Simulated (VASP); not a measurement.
# GW-BSE spectrum of WO3

What does the electron-hole attraction do to the spectrum of WO3? The cell has space group P6/mmm. The start is a cell from a database of measured crystal structures.

Program: VASP 6.6.1. Level of theory: LDA, no spin polarisation; plane waves and PAW (W_sv_GW, O_GW), in the first sound run; inputs show where later runs differ. Results are calculated unless marked as measured.

## 1. The structure

The structure is hexagonal, space group P6/mmm (No. 191). The conventional cell has a = 7.298 Å, b = 7.298 Å, c = 3.899 Å, α = 90.00°, β = 90.00°, γ = 120.00°. Nearest to W lie 6 O at 1.89 to 1.95 Å. Nearest to O lie 2 W at 1.95 Å. Nearest to O lie 2 W at 1.89 Å. Farther neighbours and most contacts between anions are not listed.

As a file:

```cif
data_structure
_symmetry_space_group_name_H-M 'P6/mmm'
_symmetry_Int_Tables_number 191
_cell_length_a 7.2980
_cell_length_b 7.2980
_cell_length_c 3.8990
_cell_angle_alpha 90.000
_cell_angle_beta 90.000
_cell_angle_gamma 120.000
_cell_volume 179.84
loop_
_atom_site_label
_atom_site_type_symbol
_atom_site_symmetry_multiplicity
_atom_site_Wyckoff_symbol
_atom_site_fract_x
_atom_site_fract_y
_atom_site_fract_z
_atom_site_occupancy
W1 W 3 f 0.50000 0.00000 0.00000 1
O1 O 3 g 0.50000 0.00000 0.50000 1
O2 O 6 l 0.21200 0.42400 0.00000 1
```

## 2. Ground state

The orbitals come from a self-consistent LDA run with a tight EDIFF and a narrow smearing. KPOINTS_OPT adds the bands along a path, which shows whether the mesh holds the band edges.

File INCAR:

```
SYSTEM = WO3
PREC = Accurate
ENCUT = 440
EDIFF = 1E-08
NELM = 100
ISMEAR = 0
SIGMA = 0.01
LREAL = .FALSE.
ALGO = Normal
GGA = CA
NBANDS = 60
LASPH = .TRUE.
LORBIT = 11
LWAVE = .TRUE.
LCHARG = .FALSE.
KPAR = 4
```

File POSCAR:

```
WO3
1.0
    7.2980000000      0.0000000000      0.0000000000
   -3.6490000000      6.3202533968      0.0000000000
    0.0000000000      0.0000000000      3.8990000000
W O
3 9
Direct
    0.5000000000      0.0000000000      0.0000000000
    0.5000000000      0.5000000000      0.0000000000
    0.0000000000      0.5000000000      0.0000000000
    0.5000000000      0.0000000000      0.5000000000
    0.5000000000      0.5000000000      0.5000000000
    0.0000000000      0.5000000000      0.5000000000
    0.2120000000      0.4240000000      0.0000000000
    0.7880000000      0.2120000000      0.0000000000
    0.5760000000      0.7880000000      0.0000000000
    0.7880000000      0.5760000000      0.0000000000
    0.2120000000      0.7880000000      0.0000000000
    0.4240000000      0.2120000000      0.0000000000
```

File KPOINTS:

```
Automatic mesh
0
Gamma
3 3 6
0 0 0
```

File KPOINTS_OPT:

```
Line mode
8
Line-mode
Reciprocal
  0.00000000   0.00000000   0.00000000 GAMMA
  0.50000000   0.00000000   0.00000000 M

  0.50000000   0.00000000   0.00000000 M
  0.33333333   0.33333333   0.00000000 K

  0.33333333   0.33333333   0.00000000 K
  0.00000000   0.00000000   0.00000000 GAMMA

  0.00000000   0.00000000   0.00000000 GAMMA
  0.00000000   0.00000000   0.50000000 A

  0.00000000   0.00000000   0.50000000 A
  0.50000000   0.00000000   0.50000000 L

  0.50000000   0.00000000   0.50000000 L
  0.33333333   0.33333333   0.50000000 H

  0.33333333   0.33333333   0.50000000 H
  0.00000000   0.00000000   0.50000000 A

  0.50000000   0.00000000   0.50000000 L
  0.50000000   0.00000000   0.00000000 M

  0.33333333   0.33333333   0.00000000 K
  0.33333333   0.33333333   0.50000000 H
```

PAW data sets: W_sv_GW and O_GW (LDA family, release 64).

The run is started by

```sh
$ mpirun -np 8 vasp_std
```

Output:

```text
[banner, memory and clock lines left out]
running    8 mpi-ranks, on    1 nodes
 distrk:  each k-point on    2 cores,    4 groups
 distr:  one band on    1 cores,    2 groups

 POSCAR found type information on POSCAR W O
 POSCAR found :  2 types and      12 ions
|                                                                             |
|           W    W    AA    RRRRR   N    N  II  N    N   GGGG   !!!           |
|           W    W   A  A   R    R  NN   N  II  NN   N  G    G  !!!           |
|           W    W  A    A  R    R  N N  N  II  N N  N  G       !!!           |
|           W WW W  AAAAAA  RRRRR   N  N N  II  N  N N  G  GGG   !            |
|           WW  WW  A    A  R   R   N   NN  II  N   NN  G    G                |
|           W    W  A    A  R    R  N    N  II  N    N   GGGG   !!!           |
|                                                                             |
|     For optimal performance we recommend to set                             |
|       NCORE = 2 up to number-of-cores-per-socket                            |
|     NCORE specifies how many cores store one orbital (NPAR=cpu/NCORE).      |
|     This setting can greatly improve the performance of VASP for DFT.       |
|     The default, NCORE=1 might be grossly inefficient on modern             |
|     multi-core architectures or massively parallel machines. Do your        |
|     Unfortunately you need to use the default for GW and RPA                |
|     calculations (for HF NCORE is supported but not extensively tested      |
|     yet).                                                                   |
|                                                                             |

 LDA part: xc-table for (Slater(with rela. corr.)+CA(PZ))
 , standard interpolation
 POSCAR, INCAR and KPOINTS ok, starting setup
 FFT: planning ... GRIDC
 FFT: planning ... GRID_SOFT
 FFT: planning ... GRID
 WAVECAR not read
 entering main loop
       N       E                     dE             d eps       ncg     rms          rms(c)
DAV:   1     0.115540328356E+04    0.11554E+04   -0.51377E+04  1520   0.140E+03
DAV:   2    -0.590879294385E+02   -0.12145E+04   -0.11633E+04  2224   0.636E+02
DAV:   3    -0.156919125311E+03   -0.97831E+02   -0.96858E+02  1816   0.169E+02
DAV:   4    -0.160842037757E+03   -0.39229E+01   -0.39153E+01  2168   0.342E+01
DAV:   5    -0.160900707971E+03   -0.58670E-01   -0.58646E-01  1844   0.366E+00    0.123E+02
DAV:   6    -0.127402704700E+03    0.33498E+02   -0.15591E+02  2144   0.721E+01    0.176E+02
DAV:   7    -0.129175122223E+03   -0.17724E+01   -0.79019E+00  1912   0.139E+01    0.148E+02
DAV:   8    -0.128155066671E+03    0.10201E+01   -0.23740E+01  2084   0.302E+01    0.164E+02
DAV:   9    -0.126376303102E+03    0.17788E+01   -0.25183E+00  2040   0.105E+01    0.310E+02
DAV:  10    -0.126149460212E+03    0.22684E+00   -0.53345E-01  1836   0.405E+00    0.157E+02
DAV:  11    -0.126611791212E+03   -0.46233E+00   -0.61599E+00  1684   0.118E+01    0.214E+02
DAV:  12    -0.125499276462E+03    0.11125E+01   -0.28074E+00  1928   0.115E+01    0.358E+00
DAV:  13    -0.125517321498E+03   -0.18045E-01   -0.27982E-01  1872   0.260E+00    0.326E+01
DAV:  14    -0.125510170345E+03    0.71512E-02   -0.16344E-02  1904   0.857E-01    0.671E+00
DAV:  15    -0.125509629146E+03    0.54120E-03   -0.43106E-03  2096   0.376E-01    0.320E+00
DAV:  16    -0.125509665032E+03   -0.35886E-04   -0.14820E-04  2040   0.827E-02    0.275E+00
DAV:  17    -0.125509616672E+03    0.48360E-04   -0.93785E-05  1960   0.607E-02    0.658E-01
DAV:  18    -0.125509613920E+03    0.27520E-05   -0.50557E-05  2072   0.382E-02    0.165E-01
DAV:  19    -0.125509616073E+03   -0.21526E-05   -0.15607E-06  1952   0.766E-03    0.193E-01
DAV:  20    -0.125509617385E+03   -0.13123E-05   -0.83682E-07  1580   0.499E-03    0.636E-03
DAV:  21    -0.125509617817E+03   -0.43163E-06   -0.51492E-07  1920   0.325E-03    0.114E-02
DAV:  22    -0.125509617873E+03   -0.56611E-07   -0.33059E-08  1416   0.110E-03    0.279E-03
DAV:  23    -0.125509617881E+03   -0.72778E-08   -0.19967E-08  1280   0.724E-04
   1 F= -.12550962E+03 E0= -.12550962E+03  d E =-.208878E-49
 Start KPOINTS_OPT (optional k-point list driver)
k-point batch [1-12\72]
       N       E                     dE             ncg
DAV:   1    -0.303592340172E+04   -0.12461E+05     1520
DAV:   2    -0.171534579100E+05   -0.14118E+05     2216
DAV:   3    -0.182952517210E+05   -0.11418E+04     1896
DAV:   4    -0.183476525338E+05   -0.52401E+02     2232
DAV:   5    -0.183488922479E+05   -0.12397E+01     1976
DAV:   6    -0.183489492367E+05   -0.56989E-01     2336
DAV:   7    -0.183489507652E+05   -0.15284E-02     2016
DAV:   8    -0.183489508668E+05   -0.10167E-03     2280
DAV:   9    -0.183489508738E+05   -0.69995E-05     1888
DAV:  10    -0.183489508744E+05   -0.52562E-06     1648
DAV:  11    -0.183489508744E+05   -0.34659E-07     1336
DAV:  12    -0.183489508744E+05   -0.43074E-08     1160
[...]
k-point batch [61-72\72]
       N       E                     dE             ncg
DAV:   1    -0.325671367247E+04   -0.23964E+05     1552
DAV:   2    -0.173120300600E+05   -0.14055E+05     2200
DAV:   3    -0.184636625160E+05   -0.11516E+04     1960
DAV:   4    -0.185041104983E+05   -0.40448E+02     2152
DAV:   5    -0.185053449806E+05   -0.12345E+01     1992
DAV:   6    -0.185053864400E+05   -0.41459E-01     2240
DAV:   7    -0.185053873795E+05   -0.93946E-03     1976
DAV:   8    -0.185053874300E+05   -0.50529E-04     2232
DAV:   9    -0.185053874323E+05   -0.22613E-05     1856
DAV:  10    -0.185053874324E+05   -0.14615E-06     1544
DAV:  11    -0.185053874324E+05   -0.10426E-07     1200
DAV:  12    -0.185053874324E+05   -0.10114E-08     1096
 writing wavefunctions
```

The job ended after 1.9 min (8 MPI ranks of AMD EPYC 7R43, shared host; peak memory 1.9 GiB; 15 min of CPU time).

The logs omit lines about the potential files and the build; timing stands in the text.

OUTCAR, selected parts (step 2):

```text
ion  position               nearest neighbor table
   1  0.500  0.000  0.000-   8 1.89  11 1.89   9 1.89  12 1.89   4 1.95   4 1.95
   2  0.500  0.500  0.000-   9 1.89  12 1.89  10 1.89   7 1.89   5 1.95   5 1.95
   3  0.000  0.500  0.000-   8 1.89  11 1.89  10 1.89   7 1.89   6 1.95   6 1.95
   4  0.500  0.000  0.500-   1 1.95   1 1.95
   5  0.500  0.500  0.500-   2 1.95   2 1.95
   6  0.000  0.500  0.500-   3 1.95   3 1.95
   7  0.212  0.424  0.000-   2 1.89   3 1.89
   8  0.788  0.212  0.000-   3 1.89   1 1.89
   9  0.576  0.788  0.000-   2 1.89   1 1.89
  10  0.788  0.576  0.000-   2 1.89   3 1.89
  11  0.212  0.788  0.000-   3 1.89   1 1.89
  12  0.424  0.212  0.000-   2 1.89   1 1.89

  LATTYP: Found a hexagonal cell.
 ALAT       =     7.2980000000
 C/A-ratio  =     0.5342559605

 Subroutine GETGRP returns: Found 24 space group operations
 (whereof 24 operations were pure point group operations)

The static configuration has the point symmetry D_6h.

 Found     12 irreducible k-points:

   k-points           NKPTS =     12   k-points in BZ     NKDIM =     12   number of bands    NBANDS=     60

   dimension x,y,z NGX =    50 NGY =   50 NGZ =   28
   dimension x,y,z NGXF=   100 NGYF=  100 NGZF=   56

   ENCUT  =  440.0 eV  32.34 Ry    5.69 a.u.  12.48 12.48  6.67*2*pi/ulx,y,z

   NELECT =      96.0000    total number of electrons

 k-points in reciprocal lattice and weights: Automatic mesh
   0.00000000  0.00000000  0.00000000       0.019
   0.33333333  0.00000000  0.00000000       0.111
   0.33333333  0.33333333  0.00000000       0.037
   0.00000000  0.00000000  0.16666667       0.037
   0.33333333  0.00000000  0.16666667       0.222
   0.33333333  0.33333333  0.16666667       0.074
   0.00000000  0.00000000  0.33333333       0.037
   0.33333333  0.00000000  0.33333333       0.222
   0.33333333  0.33333333  0.33333333       0.074
   0.00000000  0.00000000  0.50000000       0.019
   0.33333333  0.00000000  0.50000000       0.111
   0.33333333  0.33333333  0.50000000       0.037

 average (electrostatic) potential at core
       1 -95.8487       2 -95.8487       3 -95.8487       4 -74.1552       5 -74.1552
       6 -74.1552       7 -74.5584       8 -74.5584       9 -74.5584      10 -74.5584
      11 -74.5584      12 -74.5584

 E-fermi :   0.9633

 k-point     1 :       0.0000    0.0000    0.0000
  band No.  band energies     occupation
    ...
     44      -0.3912      2.00000
     45      -0.2298      2.00000
     46      -0.0768      2.00000
     47      -0.0332      2.00000
     48      -0.0332      2.00000
     49       1.3586      0.00000
     50       1.4769      0.00000
     51       1.4769      0.00000
     52       3.2434      0.00000
     53       3.2434      0.00000
    ...

 k-point     2 :       0.3333    0.0000    0.0000
  band No.  band energies     occupation
    ...
     44      -0.4167      2.00000
     45      -0.3141      2.00000
     46      -0.0996      2.00000
     47      -0.0927      2.00000
     48      -0.0369      2.00000
     49       1.4359      0.00000
     50       2.5899      0.00000
     51       2.6248      0.00000
     52       3.4588      0.00000
     53       3.9404      0.00000
    ...

 k-point     3 :       0.3333    0.3333    0.0000
  band No.  band energies     occupation
    ...
     44      -0.4602      2.00000
     45      -0.4602      2.00000
     46      -0.2259      2.00000
     47      -0.2259      2.00000
     48       0.1871      2.00000
     49       2.5397      0.00000
     50       2.5397      0.00000
     51       2.7430      0.00000
     52       3.2617      0.00000
     53       4.1805      0.00000
    ...

  Total       -2.1522010     -2.1522010    -22.2405128      0.0000000     -0.0000000      0.0000000
  in kB      -19.1735187    -19.1735187   -198.1361837      0.0000000     -0.0000000      0.0000000
  external PRESSURE =     -78.8277403 kB  Pullay stress =       0.0000000 kB

  energy-cutoff  :      440.00
  volume of cell :      179.84
      direct lattice vectors                 reciprocal lattice vectors
     7.298000000  0.000000000  0.000000000     0.137023842  0.079110752  0.000000000
    -3.649000000  6.320253397  0.000000000     0.000000000  0.158221504  0.000000000
     0.000000000  0.000000000  3.899000000     0.000000000  0.000000000  0.256476019

 POSITION                                       TOTAL-FORCE (eV/Angst)
 -----------------------------------------------------------------------------------
      3.64900      0.00000      0.00000         0.000000      0.000000      0.000000
      1.82450      3.16013      0.00000         0.000000      0.000000      0.000000
     -1.82450      3.16013      0.00000         0.000000      0.000000      0.000000
      3.64900      0.00000      1.94950         0.000000      0.000000      0.000000
      1.82450      3.16013      1.94950         0.000000      0.000000      0.000000
     -1.82450      3.16013      1.94950         0.000000      0.000000      0.000000
      0.00000      2.67979      0.00000         0.000000      0.308215     -0.000000
      4.97724      1.33989      0.00000        -0.266922      0.154108      0.000000
      1.32824      4.98036      0.00000        -0.266922     -0.154108     -0.000000
      3.64900      3.64047      0.00000         0.000000     -0.308215      0.000000
     -1.32824      4.98036      0.00000         0.266922     -0.154108      0.000000
      2.32076      1.33989      0.00000         0.266922      0.154108      0.000000
 -----------------------------------------------------------------------------------
    total drift:                               -0.000000      0.000000      0.000000

  FREE ENERGIE OF THE ION-ELECTRON SYSTEM (eV)
  ---------------------------------------------------
  free  energy   TOTEN  =      -125.5096178806 eV

  energy  without entropy=     -125.5096178806  energy(sigma->0) =     -125.50961788

 total charge
# of ion       s       p       d       f       tot
--------------------------------------------------
    1        3.201   6.103   2.650   0.271  12.224
    2        3.201   6.103   2.650   0.271  12.224
    3        3.201   6.103   2.650   0.271  12.224
    4        1.538   3.423   0.000   0.000   4.961
    5        1.538   3.423   0.000   0.000   4.961
    6        1.538   3.423   0.000   0.000   4.961
    7        1.548   3.464   0.000   0.000   5.012
    8        1.548   3.464   0.000   0.000   5.012
    9        1.548   3.464   0.000   0.000   5.012
   10        1.548   3.464   0.000   0.000   5.012
   11        1.548   3.464   0.000   0.000   5.012
   12        1.548   3.464   0.000   0.000   5.012
--------------------------------------------------
tot         23.506  49.359   7.949   0.813  81.627

[... 3 further parts left out ...]
```

Numbers from this step:

```
free energy (TOTEN)               : -125.5096 eV
Fermi energy                      : 0.9633 eV
pressure                          : -7.883 GPa
least gap on mesh and path        : 0.4982 eV
least direct gap on mesh and path : 1.392 eV
```

The highest empty bands on the path are converged less tightly, to about 0.1 eV. Electronic bands along the path, in eV, zero at the valence-band top; v1 is the highest filled band, c1 the lowest empty one:

| point | v4 | v3 | v2 | v1 | c1 | c2 | c3 | c4 |
| --- | --- | --- | --- | --- | --- | --- | --- | --- |
| Γ | -1.09 | -0.94 | -0.89 | -0.89 | 0.50 | 0.62 | 0.62 | 2.38 |
| 0.57 of the way | -1.17 | -1.00 | -0.99 | -0.90 | 0.57 | 1.50 | 1.52 | 2.59 |
| M | -1.18 | -0.91 | -0.87 | -0.82 | 0.58 | 2.51 | 2.58 | 2.59 |
| 0.57 of the way | -1.21 | -1.13 | -0.96 | -0.71 | 1.05 | 2.05 | 2.19 | 2.47 |
| K | -1.32 | -1.09 | -1.09 | -0.67 | 1.68 | 1.68 | 1.88 | 2.40 |
| 0.43 of the way | -1.22 | -1.09 | -1.05 | -0.84 | 1.01 | 1.11 | 1.99 | 2.54 |
| Γ | -1.09 | -0.94 | -0.89 | -0.89 | 0.50 | 0.62 | 0.62 | 2.38 |
| 0.43 of the way | -1.30 | -0.83 | -0.77 | -0.77 | 2.05 | 2.13 | 2.13 | 2.40 |
| A | -1.29 | -0.08 | 0.00 | 0.00 | 2.41 | 2.41 | 3.73 | 3.78 |
| 0.43 of the way | -1.22 | -0.15 | -0.08 | -0.02 | 2.57 | 2.74 | 3.76 | 3.86 |
| L | -0.59 | -0.54 | -0.44 | -0.03 | 2.63 | 3.51 | 3.76 | 4.14 |
| 0.43 of the way | -0.66 | -0.47 | -0.35 | -0.06 | 2.55 | 3.64 | 3.80 | 4.12 |
| H | -0.84 | -0.31 | -0.22 | -0.22 | 2.46 | 3.96 | 3.96 | 3.99 |
| 0.57 of the way | -1.20 | -0.20 | -0.06 | -0.05 | 2.57 | 2.86 | 3.78 | 3.83 |
| A | -1.29 | -0.08 | 0.00 | 0.00 | 2.41 | 2.41 | 3.73 | 3.78 |
| jump to L | -0.59 | -0.54 | -0.44 | -0.03 | 2.63 | 3.51 | 3.76 | 4.14 |
| 0.43 of the way | -0.71 | -0.64 | -0.58 | -0.48 | 2.61 | 2.74 | 3.42 | 3.50 |
| M | -1.18 | -0.91 | -0.87 | -0.82 | 0.58 | 2.51 | 2.58 | 2.59 |
| jump to K | -1.32 | -1.09 | -1.09 | -0.67 | 1.68 | 1.68 | 1.88 | 2.40 |
| 0.43 of the way | -0.81 | -0.77 | -0.77 | -0.69 | 2.42 | 2.52 | 2.52 | 2.72 |
| H | -0.84 | -0.31 | -0.22 | -0.22 | 2.46 | 3.96 | 3.96 | 3.99 |

Of the projections kept (W, O), the largest for each band there; the rest of the weight can lie on other orbitals:

| point | v4 | v3 | v2 | v1 | c1 | c2 | c3 | c4 |
| --- | --- | --- | --- | --- | --- | --- | --- | --- |
| Γ | O 0.92 | O 0.95 | O 0.95 | O 0.95 | W 1.00 | W 1.00 | W 1.00 | W 0.73 |
| M | O 0.93 | O 0.94 | O 0.95 | O 0.97 | W 1.00 | W 0.69 | W 0.69 | W 0.71 |
| K | O 0.93 | O 0.97 | O 0.97 | O 0.97 | W 0.76 | W 0.76 | W 0.75 | W 0.77 |
| Γ | O 0.92 | O 0.95 | O 0.95 | O 0.95 | W 1.00 | W 1.00 | W 1.00 | W 0.73 |
| A | O 0.92 | O 1.00 | O 1.00 | O 1.00 | W 0.73 | W 0.73 | W 0.62 | W 0.62 |
| L | O 0.97 | O 0.97 | O 0.98 | O 1.00 | W 0.71 | W 0.73 | W 0.62 | W 0.74 |

The cell has a gap of 0.498 eV on mesh and path and a pressure of -7.9 GPa, which holds the misfit of the given cell and coordinates with this functional, and any error of cutoff, mesh and data sets. Spin-orbit coupling is left out, which can shift or reorder these edges. Forces of up to 0.31 eV/Å remain in these settings.

(Continued in part 2 of 3.)

[Lines on the potential files, build, host, timing and source positions are cut from VASP's logs without a mark.]

[Logs are printed without paths, hosts, clocks, repeated set-up lines and the standing remarks that a program may print on its own settings, such as how far it seeks lower states.]

[Hosts, paths, dates, database ids (printed as entryN), source tags and the programs' standing remarks are cut or masked in the printed files.]

[Pressures printed for these runs are not shown converged in the cutoff: they can be off by several GPa and have the wrong sign.]

[In band tables of VASP the shares of atoms and orbitals are scaled to a sum of 1 inside the atoms' spheres.]
